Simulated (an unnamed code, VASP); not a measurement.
# ZrO2 (Cubic zirconia): VASP beside the unnamed code

Wanted: the spread between two codes on one cell, functional and k mesh.

Main program and level: unnamed code; plane waves, with VASP 6.6.1 beside it; band structure at PBE and single point at PBE.

The database entry behind the starting cell differs from later determinations by our own check (about 0.5 % short), so it need not match the best structure at ambient conditions.

### 1. The structure

Symmetry: Fm-3m, No. 225, cubic system. Conventional cell: a = 5.070 Å, b = 5.070 Å, c = 5.070 Å, α = 90.00°, β = 90.00°, γ = 90.00°. Nearest to Zr lie 8 O at 2.20 Å. O has 4 Zr at 2.20 Å nearest. Farther neighbours and most contacts between anions are not listed.

Coordinates:

```cif
data_structure
_symmetry_space_group_name_H-M 'P 1'
_symmetry_Int_Tables_number 1
_cell_length_a 3.5850
_cell_length_b 3.5850
_cell_length_c 3.5850
_cell_angle_alpha 60.000
_cell_angle_beta 60.000
_cell_angle_gamma 60.000
_cell_volume 32.58
loop_
_atom_site_label
_atom_site_type_symbol
_atom_site_fract_x
_atom_site_fract_y
_atom_site_fract_z
_atom_site_occupancy
Zr1 Zr 0.00000 0.00000 0.00000 1
O2 O 0.75000 0.75000 0.75000 1
O3 O 0.25000 0.25000 0.25000 1
```

### 2. The unnamed code: band structure, PBE

The unnamed code runs on its default PAW (the set named soft_2) files.

Levels along a path test the potential and the projectors away from the mesh points.

The input, input.yaml:

```yaml
crystal:
  lattice:
    - [0.0, 2.535, 2.535]
    - [2.535, 0.0, 2.535]
    - [2.535, 2.535, 0.0]
  atoms:
    - { symbol: Zr, position: [0.0, 0.0, 0.0] }
    - { symbol: O, position: [0.75, 0.75, 0.75] }
    - { symbol: O, position: [0.25, 0.25, 0.25] }
hamiltonian:
  xc: pbe
  pseudopotentials: { kind: paw }
kpoints:
  mp_grid: { grid: [6, 6, 6] }
  band_path:
    path:
      - [0.0, 0.0, 0.0]
      - [0.18182, 0.0, 0.18182]
      - [0.36364, 0.0, 0.36364]
      - [0.5, 0.0, 0.5]
      - [0.5, 0.09091, 0.59091]
      - [0.5, 0.18182, 0.68182]
      - [0.5, 0.25, 0.75]
      - [0.45455, 0.29545, 0.75]
      - [0.40909, 0.34091, 0.75]
      - [0.375, 0.375, 0.75]
      - [0.20455, 0.20455, 0.40909]
      - [0.06818, 0.06818, 0.13636]
      - [0.04545, 0.04545, 0.04545]
      - [0.22727, 0.22727, 0.22727]
      - [0.40909, 0.40909, 0.40909]
      - [0.51136, 0.47727, 0.51136]
      - [0.55682, 0.38636, 0.55682]
      - [0.60227, 0.29545, 0.60227]
      - [0.61364, 0.25, 0.63636]
      - [0.56818, 0.25, 0.68182]
      - [0.51136, 0.25, 0.73864]
      - [0.5, 0.29545, 0.70455]
      - [0.5, 0.38636, 0.61364]
      - [0.5, 0.47727, 0.52273]
      - [0.47727, 0.47727, 0.54545]
      - [0.43182, 0.43182, 0.63636]
      - [0.38636, 0.38636, 0.72727]
      - [0.60227, 0.20455, 0.60227]
      - [0.55682, 0.11364, 0.55682]
      - [0.5, 0.0, 0.5]
    npoints: 1
scf:
  occupations: { method: gaussian, width: 0.01 }
  n_extra_bands: 7
output:
  forces: true
  stress: true
  eigenvalues: true
  write_density: true
  write_potential: true
  elf: true
  volumetric_format: npy
```

The run is started by

```
dft run input.yaml --threads 2 --pin off --max-ram 4608MiB --backend cpu --events-out ev --progress --plain --runs-dir out
```

Numbers of over 12 decimals in the logs are rounded to 6 here.

The log of the run:

```text
scf.n_extra_bands = 7 over 12 filled bands (N_el = 24.0): the run solves 19 bands
Engine: dft, aarch64-unknown-linux-gnu
Pseudopotentials: kind: paw
Pseudopotential: Zr, paw, valence charge 12, recommended cutoff 420 eV (normal), Zr.paw
Pseudopotential: O, paw, valence charge 6, recommended cutoff 420 eV (normal), O.paw
Functional definition: PBE
  parameter kappa = 0.804
  parameter beta = 0.066725
  exchange = pbe_x(kappa = kappa, mu = beta*pi^2/3)
  correlation = pbe_c(beta = beta)
Crystal: 3 atoms, lattice volume = 32.581 Å³
Basis set: ecut = 420 eV, 609 PW (Γ), exchange–correlation on 48×48×48 points (8 copies of the dense FFT grid, shifted against one another)
Bands: 19, of which v1, the nominal top of the filled ones, is band 12 counted from 1 (11 counted from 0)
Symmetry: 48 space group operations
Space group: Fm-3m (ITA 225), of the structure as read, at distance tolerance 3.2e-5 Å
k-points: 16 of 216
Non-local potential: Zr, projectors of the file, l = 0: 3, l = 1: 2, l = 2: 2, l = 3: 2
Non-local potential: O, projectors of the file, l = 0: 2, l = 1: 2, l = 2: 1
PAW form: soft (Blöchl's): semilocal exchange-correlation on the pseudo side does not see the compensation charge
PAW one-centre angular grid: Zr, 590 points (default); XC on 64 Gauss nodes
PAW one-centre angular grid: O, 110 points (default); XC on 64 Gauss nodes
Initial density: superposition of atomic densities (neutral atoms: chi_scale 0, normalization atom), corrected by the library's trained network
Initial wavefunctions: pseudopotential atomic-orbital guess
Functional: x = pbe(κ = 0.804, μ = 0.219515), c = pbe(β = 0.066725)
SCF iter   1: F=—  HF=-5323.801920 eV  |F-HF|=—  |Δ(HF+E_count)|=         —  Δρ=2.25e-3  dr2=1.10e-3  ethr=1.77e-3  ⟨swp⟩=5.9  Hψ=1364  notcnv=0
preconditioner: auto → none  [insulator: Δε(μ)=3.425 eV  Ē_g=19.681 eV  σ=0.010 eV  W_gap=1.00  n_scr=14 (ndim 8)  ℏωp=30.5 eV  f_vac=0.023  D(μ)=0.00/eV (n_scr^D=0)  ε∞_Penn≈3.4]
SCF iter   2: F=—  HF=-5323.801988 eV  |F-HF|=—  |Δ(HF+E_count)|=   6.82e-5  Δρ=1.56e-3  dr2=6.10e-4  ethr=4.57e-6  ⟨swp⟩=2.4  Hψ=719  notcnv=0  defer=20
SCF iter   3: F=—  HF=-5323.801872 eV  |F-HF|=—  |Δ(HF+E_count)|=   1.16e-4  Δρ=6.03e-4  dr2=1.78e-5  ethr=2.54e-6  ⟨swp⟩=2.1  Hψ=463  notcnv=0  defer=20
SCF iter   4: F=—  HF=-5323.801822 eV  |F-HF|=—  |Δ(HF+E_count)|=   4.96e-5  Δρ=1.65e-4  dr2=1.60e-6  ethr=7.44e-8  ⟨swp⟩=2.0  Hψ=529  notcnv=0  defer=20
iter 5 did not close the SCF: its close was put off for the readings that it lacked (scf_convergence_deferred on its scf_iter line)
SCF iter   5: F=-5323.801830 eV  HF=-5323.801830 eV  |F-HF|=3.38e-8  |Δ(HF+E_count)|=   7.20e-6  Δρ=1.47e-5  dr2=2.49e-8  ethr=6.68e-9  ⟨swp⟩=2.0  Hψ=526  notcnv=0  defer=20
SCF iter   6: F=-5323.801830 eV  HF=-5323.801830 eV  |F-HF|=1.18e-9  |Δ(HF+E_count)|=   4.20e-8  Δρ=2.49e-6  dr2=1.99e-9  ethr=1.04e-10  ⟨swp⟩=8.5  Hψ=1745  notcnv=0
SCF 1 converged in 6 iterations: F = -5323.801830 eV  dr2 = 1.99e-9
  greatest PAW one-centre occupation: 0.995 electrons in one spin orbital (limit 2), on the Zr atom at site 0 (counted from 0), in its partial waves of l = 0
NSCF: frozen V_eff on 30 k-points
SCF converged after 6 iterations
Free energy (F): -5323.801830 eV
Harris-Foulkes:  -5323.801830 eV  (|F-HF|=1.18e-9)
Internal energy: -5323.801830 eV  (E = F + TS)
E sigma→0 (E₀):  -5323.801830 eV
Fermi energy:    14.041952 eV
--- Per-component energies (eV) ---
  E_band       = -56.251887
  E_kinetic    = 689.107606
  E_local      = -1130.942044  (includes V_loc(G=0)·N_el)
  E_nonlocal   = 171.190263
  E_hartree    = 373.963783
  E_xc         = -312.417180
  E_vxc        = -383.462853  (∫ρ·V_xc dr)
  E_paw        = -3268.958021  (= ΣΔE_a)
  E_vpaw       = -150.077061  (= ΣTr[D̂ρ^β])
  E_aug_tail   = 0.005057  (compensation charges beyond the density's cutoff)
  E_ewald      = -1845.751294
  E_smearing   = -0.000000  (= −TS)
  E_closure    = 0.000000  (closes the sum)
  Σ components = -5323.801830   (vs F -5323.801830, Δ=0.00e0)
--- Forces (eV/Å), atoms counted from 1 ---
  atom   1  Zr    -0.00000000     0.00000000     0.00000000
  atom   2  O     -0.00000000     0.00000000     0.00000000
  atom   3  O     -0.00000000    -0.00000000    -0.00000000
  max |Σ_I F_I| component: 5.78e-18 eV/Å
--- Stress (GPa, compression-positive) ---
        6.763411       0.000000       0.000000
        0.000000       6.763411       0.000000
        0.000000       0.000000       6.763411
  P = ⅓ Tr σ = 6.7634 GPa (67.634 kbar)
--- Band table (eV; the first three rows and the last of 16) ---
  k-point 0: bands = [... 8 lower, 7.0461, 11.8102, 11.8102, 11.8102, 15.7383, 15.7383, 19.0149, 21.8531, ... 3 higher]
  k-point 1: bands = [... 8 lower, 7.7722, 11.2074, 11.3587, 11.3587, 16.1912, 16.1912, 19.6158, 21.1805, ... 3 higher]
  k-point 2: bands = [... 8 lower, 9.1616, 10.2665, 10.8101, 10.8101, 16.5165, 16.5165, 18.7429, 21.0019, ... 3 higher]
  k-point 15: bands = [... 8 lower, 9.5537, 10.3704, 10.9162, 12.1958, 16.6172, 17.0958, 18.4694, 19.1261, ... 3 higher]
```

Wall time 1.4 s (2 threads of Arm Neoverse N1, shared host); peak memory 0.28 GiB.

Reading the cycles: dr2 is the Hartree energy of the density residual (eV), the measure of convergence; HF is the Harris–Foulkes estimate of the energy, which meets the free energy F at convergence.

### 3. VASP: band structure, PBE

The same cell, functional, mesh and smearing now go to VASP, with its own data sets and cutoff.

Lines of VASP's logs that name or quote its potential files are left out.

The input, INCAR:

```
SYSTEM = ZrO2
PREC = Accurate
ENCUT = 440
EDIFF = 1E-08
NELM = 100
ISMEAR = 0
SIGMA = 0.01
LREAL = .FALSE.
ALGO = Normal
GGA = PE
NBANDS = 18
LASPH = .TRUE.
LORBIT = 11
LWAVE = .TRUE.
LCHARG = .FALSE.
KPAR = 8
```

The input, POSCAR:

```
ZrO2
1.0
    0.0000000000      2.5350000000      2.5350000000
    2.5350000000      0.0000000000      2.5350000000
    2.5350000000      2.5350000000      0.0000000000
Zr O
1 2
Direct
    0.0000000000      0.0000000000      0.0000000000
    0.7500000000      0.7500000000      0.7500000000
    0.2500000000      0.2500000000      0.2500000000
```

The input, KPOINTS:

```
Automatic mesh
0
Gamma
6 6 6
0 0 0
```

The input, KPOINTS_OPT:

```
Line mode
12
Line-mode
Reciprocal
  0.00000000   0.00000000   0.00000000 GAMMA
  0.50000000   0.00000000   0.50000000 X

  0.50000000   0.00000000   0.50000000 X
  0.50000000   0.25000000   0.75000000 W

  0.50000000   0.25000000   0.75000000 W
  0.37500000   0.37500000   0.75000000 K

  0.37500000   0.37500000   0.75000000 K
  0.00000000   0.00000000   0.00000000 GAMMA

  0.00000000   0.00000000   0.00000000 GAMMA
  0.50000000   0.50000000   0.50000000 L

  0.50000000   0.50000000   0.50000000 L
  0.62500000   0.25000000   0.62500000 U

  0.62500000   0.25000000   0.62500000 U
  0.50000000   0.25000000   0.75000000 W

  0.50000000   0.25000000   0.75000000 W
  0.50000000   0.50000000   0.50000000 L

  0.50000000   0.50000000   0.50000000 L
  0.37500000   0.37500000   0.75000000 K

  0.62500000   0.25000000   0.62500000 U
  0.50000000   0.00000000   0.50000000 X
```

PAW data sets: Zr_sv_GW and O_GW (PBE family, release 64).

The run is started by

```
mpirun -np 8 vasp_std
```

The log of the run:

```text
[banner, memory and clock lines left out]
running    8 mpi-ranks, on    1 nodes
 distrk:  each k-point on    1 cores,    8 groups
 distr:  one band on    1 cores,    1 groups

 POSCAR found type information on POSCAR ZrO
 POSCAR found :  2 types and       3 ions
|                                                                             |
|           W    W    AA    RRRRR   N    N  II  N    N   GGGG   !!!           |
|           W    W   A  A   R    R  NN   N  II  NN   N  G    G  !!!           |
|           W    W  A    A  R    R  N N  N  II  N N  N  G       !!!           |
|           W WW W  AAAAAA  RRRRR   N  N N  II  N  N N  G  GGG   !            |
|           WW  WW  A    A  R   R   N   NN  II  N   NN  G    G                |
|           W    W  A    A  R    R  N    N  II  N    N   GGGG   !!!           |
|                                                                             |
|     For optimal performance we recommend to set                             |
|       NCORE = 2 up to number-of-cores-per-socket                            |
|     NCORE specifies how many cores store one orbital (NPAR=cpu/NCORE).      |
|     This setting can greatly improve the performance of VASP for DFT.       |
|     The default, NCORE=1 might be grossly inefficient on modern             |
|     multi-core architectures or massively parallel machines. Do your        |
|     Unfortunately you need to use the default for GW and RPA                |
|     calculations (for HF NCORE is supported but not extensively tested      |
|     yet).                                                                   |
|                                                                             |

 LDA part: xc-table for (Slater+PW92), standard interpolation
 POSCAR, INCAR and KPOINTS ok, starting setup
 FFT: planning ... GRIDC
 FFT: planning ... GRID_SOFT
 FFT: planning ... GRID
 WAVECAR not read
 entering main loop
       N       E                     dE             d eps       ncg     rms          rms(c)
DAV:   1     0.208697651965E+03    0.20870E+03   -0.12689E+04   576   0.123E+03
DAV:   2    -0.245321898157E+02   -0.23323E+03   -0.22334E+03   796   0.503E+02
DAV:   3    -0.380921195115E+02   -0.13560E+02   -0.13490E+02   806   0.110E+02
DAV:   4    -0.383039911527E+02   -0.21187E+00   -0.21136E+00   806   0.158E+01
DAV:   5    -0.383091465624E+02   -0.51554E-02   -0.51529E-02   792   0.234E+00    0.149E+01
DAV:   6    -0.304556747155E+02    0.78535E+01   -0.29315E+01   860   0.613E+01    0.481E+00
DAV:   7    -0.303948490273E+02    0.60826E-01   -0.18262E+00   694   0.138E+01    0.297E+00
DAV:   8    -0.303326112003E+02    0.62238E-01   -0.31399E-01   756   0.765E+00    0.625E-01
DAV:   9    -0.303286234915E+02    0.39877E-02   -0.65644E-02   868   0.231E+00    0.320E-01
DAV:  10    -0.303295738250E+02   -0.95033E-03   -0.30309E-02   790   0.192E+00    0.237E-01
DAV:  11    -0.303275290625E+02    0.20448E-02   -0.43725E-03   756   0.680E-01    0.775E-02
DAV:  12    -0.303274878615E+02    0.41201E-04   -0.18655E-03   852   0.376E-01    0.405E-02
DAV:  13    -0.303274377090E+02    0.50153E-04   -0.17107E-04   760   0.139E-01    0.101E-02
DAV:  14    -0.303274381882E+02   -0.47918E-06   -0.10527E-05   720   0.296E-02    0.571E-03
DAV:  15    -0.303274378174E+02    0.37081E-06   -0.35804E-06   856   0.187E-02    0.932E-04
DAV:  16    -0.303274378438E+02   -0.26356E-07   -0.15553E-07   700   0.408E-03    0.377E-04
DAV:  17    -0.303274378349E+02    0.88858E-08   -0.28756E-09   416   0.729E-04
   1 F= -.30327438E+02 E0= -.30327438E+02  d E =-.266828E-41
 Start KPOINTS_OPT (optional k-point list driver)
k-point batch [1-16\120]
       N       E                     dE             ncg
DAV:   1     0.106215844779E+04   -0.82488E+04      576
DAV:   2    -0.262516769272E+04   -0.36873E+04      876
DAV:   3    -0.283961636721E+04   -0.21445E+03      760
DAV:   4    -0.284383483684E+04   -0.42185E+01      756
DAV:   5    -0.284395352733E+04   -0.11869E+00      874
DAV:   6    -0.284395748642E+04   -0.39591E-02      810
DAV:   7    -0.284395759596E+04   -0.10954E-03      894
DAV:   8    -0.284395759877E+04   -0.28135E-05      844
DAV:   9    -0.284395759878E+04   -0.91777E-08      694
[...]
k-point batch [113-120\120]
       N       E                     dE             ncg
DAV:   1     0.789623856597E+04   -0.65093E+04      288
DAV:   2     0.605411374383E+04   -0.18421E+04      416
DAV:   3     0.593767887767E+04   -0.11643E+03      400
DAV:   4     0.593546906542E+04   -0.22098E+01      408
DAV:   5     0.593541058967E+04   -0.58476E-01      414
DAV:   6     0.593540805462E+04   -0.25351E-02      448
DAV:   7     0.593540799241E+04   -0.62209E-04      412
DAV:   8     0.593540799200E+04   -0.40501E-06      432
DAV:   9     0.593540799200E+04   -0.55315E-08      334
 writing wavefunctions
```

From OUTCAR (step 3):

```text
ion  position               nearest neighbor table
   1  0.000  0.000  0.000-   2 2.20   2 2.20   2 2.20   2 2.20   3 2.20   3 2.20   3 2.20   3 2.20

  LATTYP: Found a face centered cubic cell.
 ALAT       =     5.0700000000

 Subroutine GETGRP returns: Found 48 space group operations
 (whereof 48 operations were pure point group operations)

The static configuration has the point symmetry O_h .

 Found     16 irreducible k-points:

   k-points           NKPTS =     16   k-points in BZ     NKDIM =     16   number of bands    NBANDS=     18

   dimension x,y,z NGX =    28 NGY =   28 NGZ =   28
   dimension x,y,z NGXF=    56 NGYF=   56 NGZF=   56

   ENCUT  =  440.0 eV  32.34 Ry    5.69 a.u.   6.13  6.13  6.13*2*pi/ulx,y,z

   NELECT =      24.0000    total number of electrons

 k-points in reciprocal lattice and weights: Automatic mesh
   0.00000000  0.00000000  0.00000000       0.005
   0.16666667  0.00000000  0.00000000       0.037
   0.33333333  0.00000000  0.00000000       0.037
   0.50000000  0.00000000  0.00000000       0.019
   0.16666667  0.16666667  0.00000000       0.028
   0.33333333  0.16666667  0.00000000       0.111
   0.50000000  0.16666667  0.00000000       0.111
  -0.33333333  0.16666667  0.00000000       0.111
  -0.16666667  0.16666667  0.00000000       0.056
[...]
-0.33333333  0.33333333  0.16666667       0.111
  -0.33333333  0.50000000  0.16666667       0.056

 average (electrostatic) potential at core
       1 -99.6200       2 -66.5285       3 -66.5285

 E-fermi :   7.3533

 k-point     1 :       0.0000    0.0000    0.0000
  band No.  band energies     occupation
    ...
      8       1.9626      2.00000
      9       1.9626      2.00000
     10       6.7292      2.00000
     11       6.7292      2.00000
     12       6.7292      2.00000
     13      10.6551      0.00000
     14      10.6551      0.00000
     15      13.9329      0.00000
     16      16.7754      0.00000
     17      16.7754      0.00000
    ...

 k-point     2 :       0.1667    0.0000    0.0000
  band No.  band energies     occupation
    ...
      8       2.2281      2.00000
      9       2.6923      2.00000
     10       6.1275      2.00000
     11       6.2780      2.00000
     12       6.2780      2.00000
     13      11.1100      0.00000
     14      11.1100      0.00000
     15      14.5337      0.00000
     16      16.1024      0.00000
     17      16.3968      0.00000
    ...

 k-point     3 :       0.3333    0.0000    0.0000
  band No.  band energies     occupation
    ...
      8       2.7529      2.00000
      9       4.0797      2.00000
     10       5.1837      2.00000
     11       5.7270      2.00000
     12       5.7270      2.00000
     13      11.4375      0.00000
     14      11.4375      0.00000
     15      13.6625      0.00000
     16      15.9231      0.00000
     17      15.9231      0.00000
    ...

  Total        0.5568498      0.5568498      0.5568498      0.0000000     -0.0000000      0.0000000
  in kB       27.3832336     27.3832336     27.3832336      0.0000000     -0.0000000      0.0000000
  external PRESSURE =      27.3832336 kB  Pullay stress =       0.0000000 kB

  energy-cutoff  :      440.00
  volume of cell :       32.58
      direct lattice vectors                 reciprocal lattice vectors
     0.000000000  2.535000000  2.535000000    -0.197238659  0.197238659  0.197238659
     2.535000000  0.000000000  2.535000000     0.197238659 -0.197238659  0.197238659
     2.535000000  2.535000000  0.000000000     0.197238659  0.197238659 -0.197238659

 POSITION                                       TOTAL-FORCE (eV/Angst)
 -----------------------------------------------------------------------------------
      0.00000      0.00000      0.00000        -0.000000     -0.000000      0.000000
      3.80250      3.80250      3.80250        -0.000000     -0.000000     -0.000000
      1.26750      1.26750      1.26750         0.000000      0.000000      0.000000
 -----------------------------------------------------------------------------------
    total drift:                                0.000000      0.000000      0.000000

  FREE ENERGIE OF THE ION-ELECTRON SYSTEM (eV)
  ---------------------------------------------------
  free  energy   TOTEN  =       -30.3274378349 eV

  energy  without entropy=      -30.3274378349  energy(sigma->0) =      -30.32743783

 total charge
# of ion       s       p       d       f       tot
--------------------------------------------------
    1        2.262   5.795   0.847   0.046   8.950
    2        1.545   3.506   0.000   0.000   5.050
    3        1.545   3.506   0.000   0.000   5.050
--------------------------------------------------
tot          5.352  12.806   0.847   0.046  19.051

[... 3 further parts left out ...]
```

The run ends at a pressure of 2.74 GPa.

### 4. Comparison

Known differences besides the potentials themselves: the cutoff is 420 eV in the unnamed code and 440 eV in VASP. Total energies have different zeros and are not compared.

Compared:

| quantity | unnamed code | VASP | difference |
| --- | --- | --- | --- |
| gap over the path points (eV) | 3.393 | 3.395 | -0.002 |

Levels at points of the path, from each program's valence-band top (eV; 4 filled, then empty):

| k (reciprocal lattice) | unnamed code | VASP |
| --- | --- | --- |
| 0.000 0.000 0.000 | -5.30 -0.54 -0.54 -0.54 3.39 3.39 6.67 | -5.30 -0.53 -0.53 -0.53 3.40 3.40 6.67 |
| 0.182 0.000 0.182 | -4.03 -2.67 -0.50 -0.50 3.75 4.12 7.93 | -4.03 -2.67 -0.49 -0.49 3.75 4.13 7.93 |
| 0.364 0.000 0.364 | -3.82 -1.26 -0.99 -0.99 4.07 4.51 6.97 | -3.82 -1.26 -0.98 -0.98 4.07 4.52 6.98 |
| 0.500 0.000 0.500 | -3.16 -1.53 -1.53 0.00 3.84 4.80 5.94 | -3.16 -1.52 -1.52 0.00 3.85 4.81 5.94 |
| 0.500 0.091 0.591 | -3.05 -1.67 -1.49 -0.06 4.00 4.79 5.99 | -3.04 -1.67 -1.49 -0.06 4.00 4.81 6.00 |
| 0.500 0.182 0.682 | -2.73 -2.05 -1.42 -0.17 4.33 4.73 6.16 | -2.72 -2.04 -1.41 -0.16 4.33 4.74 6.17 |
| 0.500 0.250 0.750 | -2.40 -2.40 -1.39 -0.20 4.50 4.64 6.39 | -2.39 -2.39 -1.39 -0.20 4.50 4.65 6.40 |
| 0.455 0.295 0.750 | -2.65 -2.26 -1.33 -0.25 4.35 4.71 6.28 | -2.65 -2.25 -1.33 -0.25 4.35 4.72 6.29 |
| 0.409 0.341 0.750 | -2.95 -2.24 -1.24 -0.32 4.14 4.79 6.27 | -2.94 -2.23 -1.24 -0.32 4.14 4.80 6.27 |
| 0.375 0.375 0.750 | -3.10 -2.24 -1.22 -0.34 4.08 4.81 6.27 | -3.09 -2.23 -1.22 -0.33 4.08 4.82 6.27 |

Among the levels compared at these points, filled levels agree within 6 meV and empty ones within 12 meV. Not compared: the pressure (VASP's GW data sets at this cutoff don't carry it).

### 5. Other set-ups

Further runs change the set-up of one program: the unnamed code's method, potentials or start, or VASP's data sets, cutoff or form of LDA. The table gives the unnamed code less VASP for each quantity, since a change that brings one quantity closer may part another.

| run | gap over the path points (eV) |
| --- | --- |
| as above | -0.0020 |
| unnamed code's all-electron LAPW method | -0.0038 |
| unnamed code's larger PAW set (cutoff 900 eV) | -0.0039 |
| norm-conserving potentials (cutoff 1240 eV) | -2.0e-4 |

Wall times of the further runs, in the table's order: the unnamed code 12 s, the unnamed code 3.7 s and the unnamed code 4.4 s, on 2 threads of Arm Neoverse N1, shared host.

(Part 1 of 2 ends here.)

[Lines on the potential files, build, host, timing and source positions are cut from VASP's logs without a mark.]

[Logs are printed without paths, hosts, clocks, repeated set-up lines and the standing remarks that a program may print on its own settings, such as how far it seeks lower states.]

[Hosts, paths, dates, database ids (printed as entryN), source tags and the programs' standing remarks are cut or masked in the printed files.]
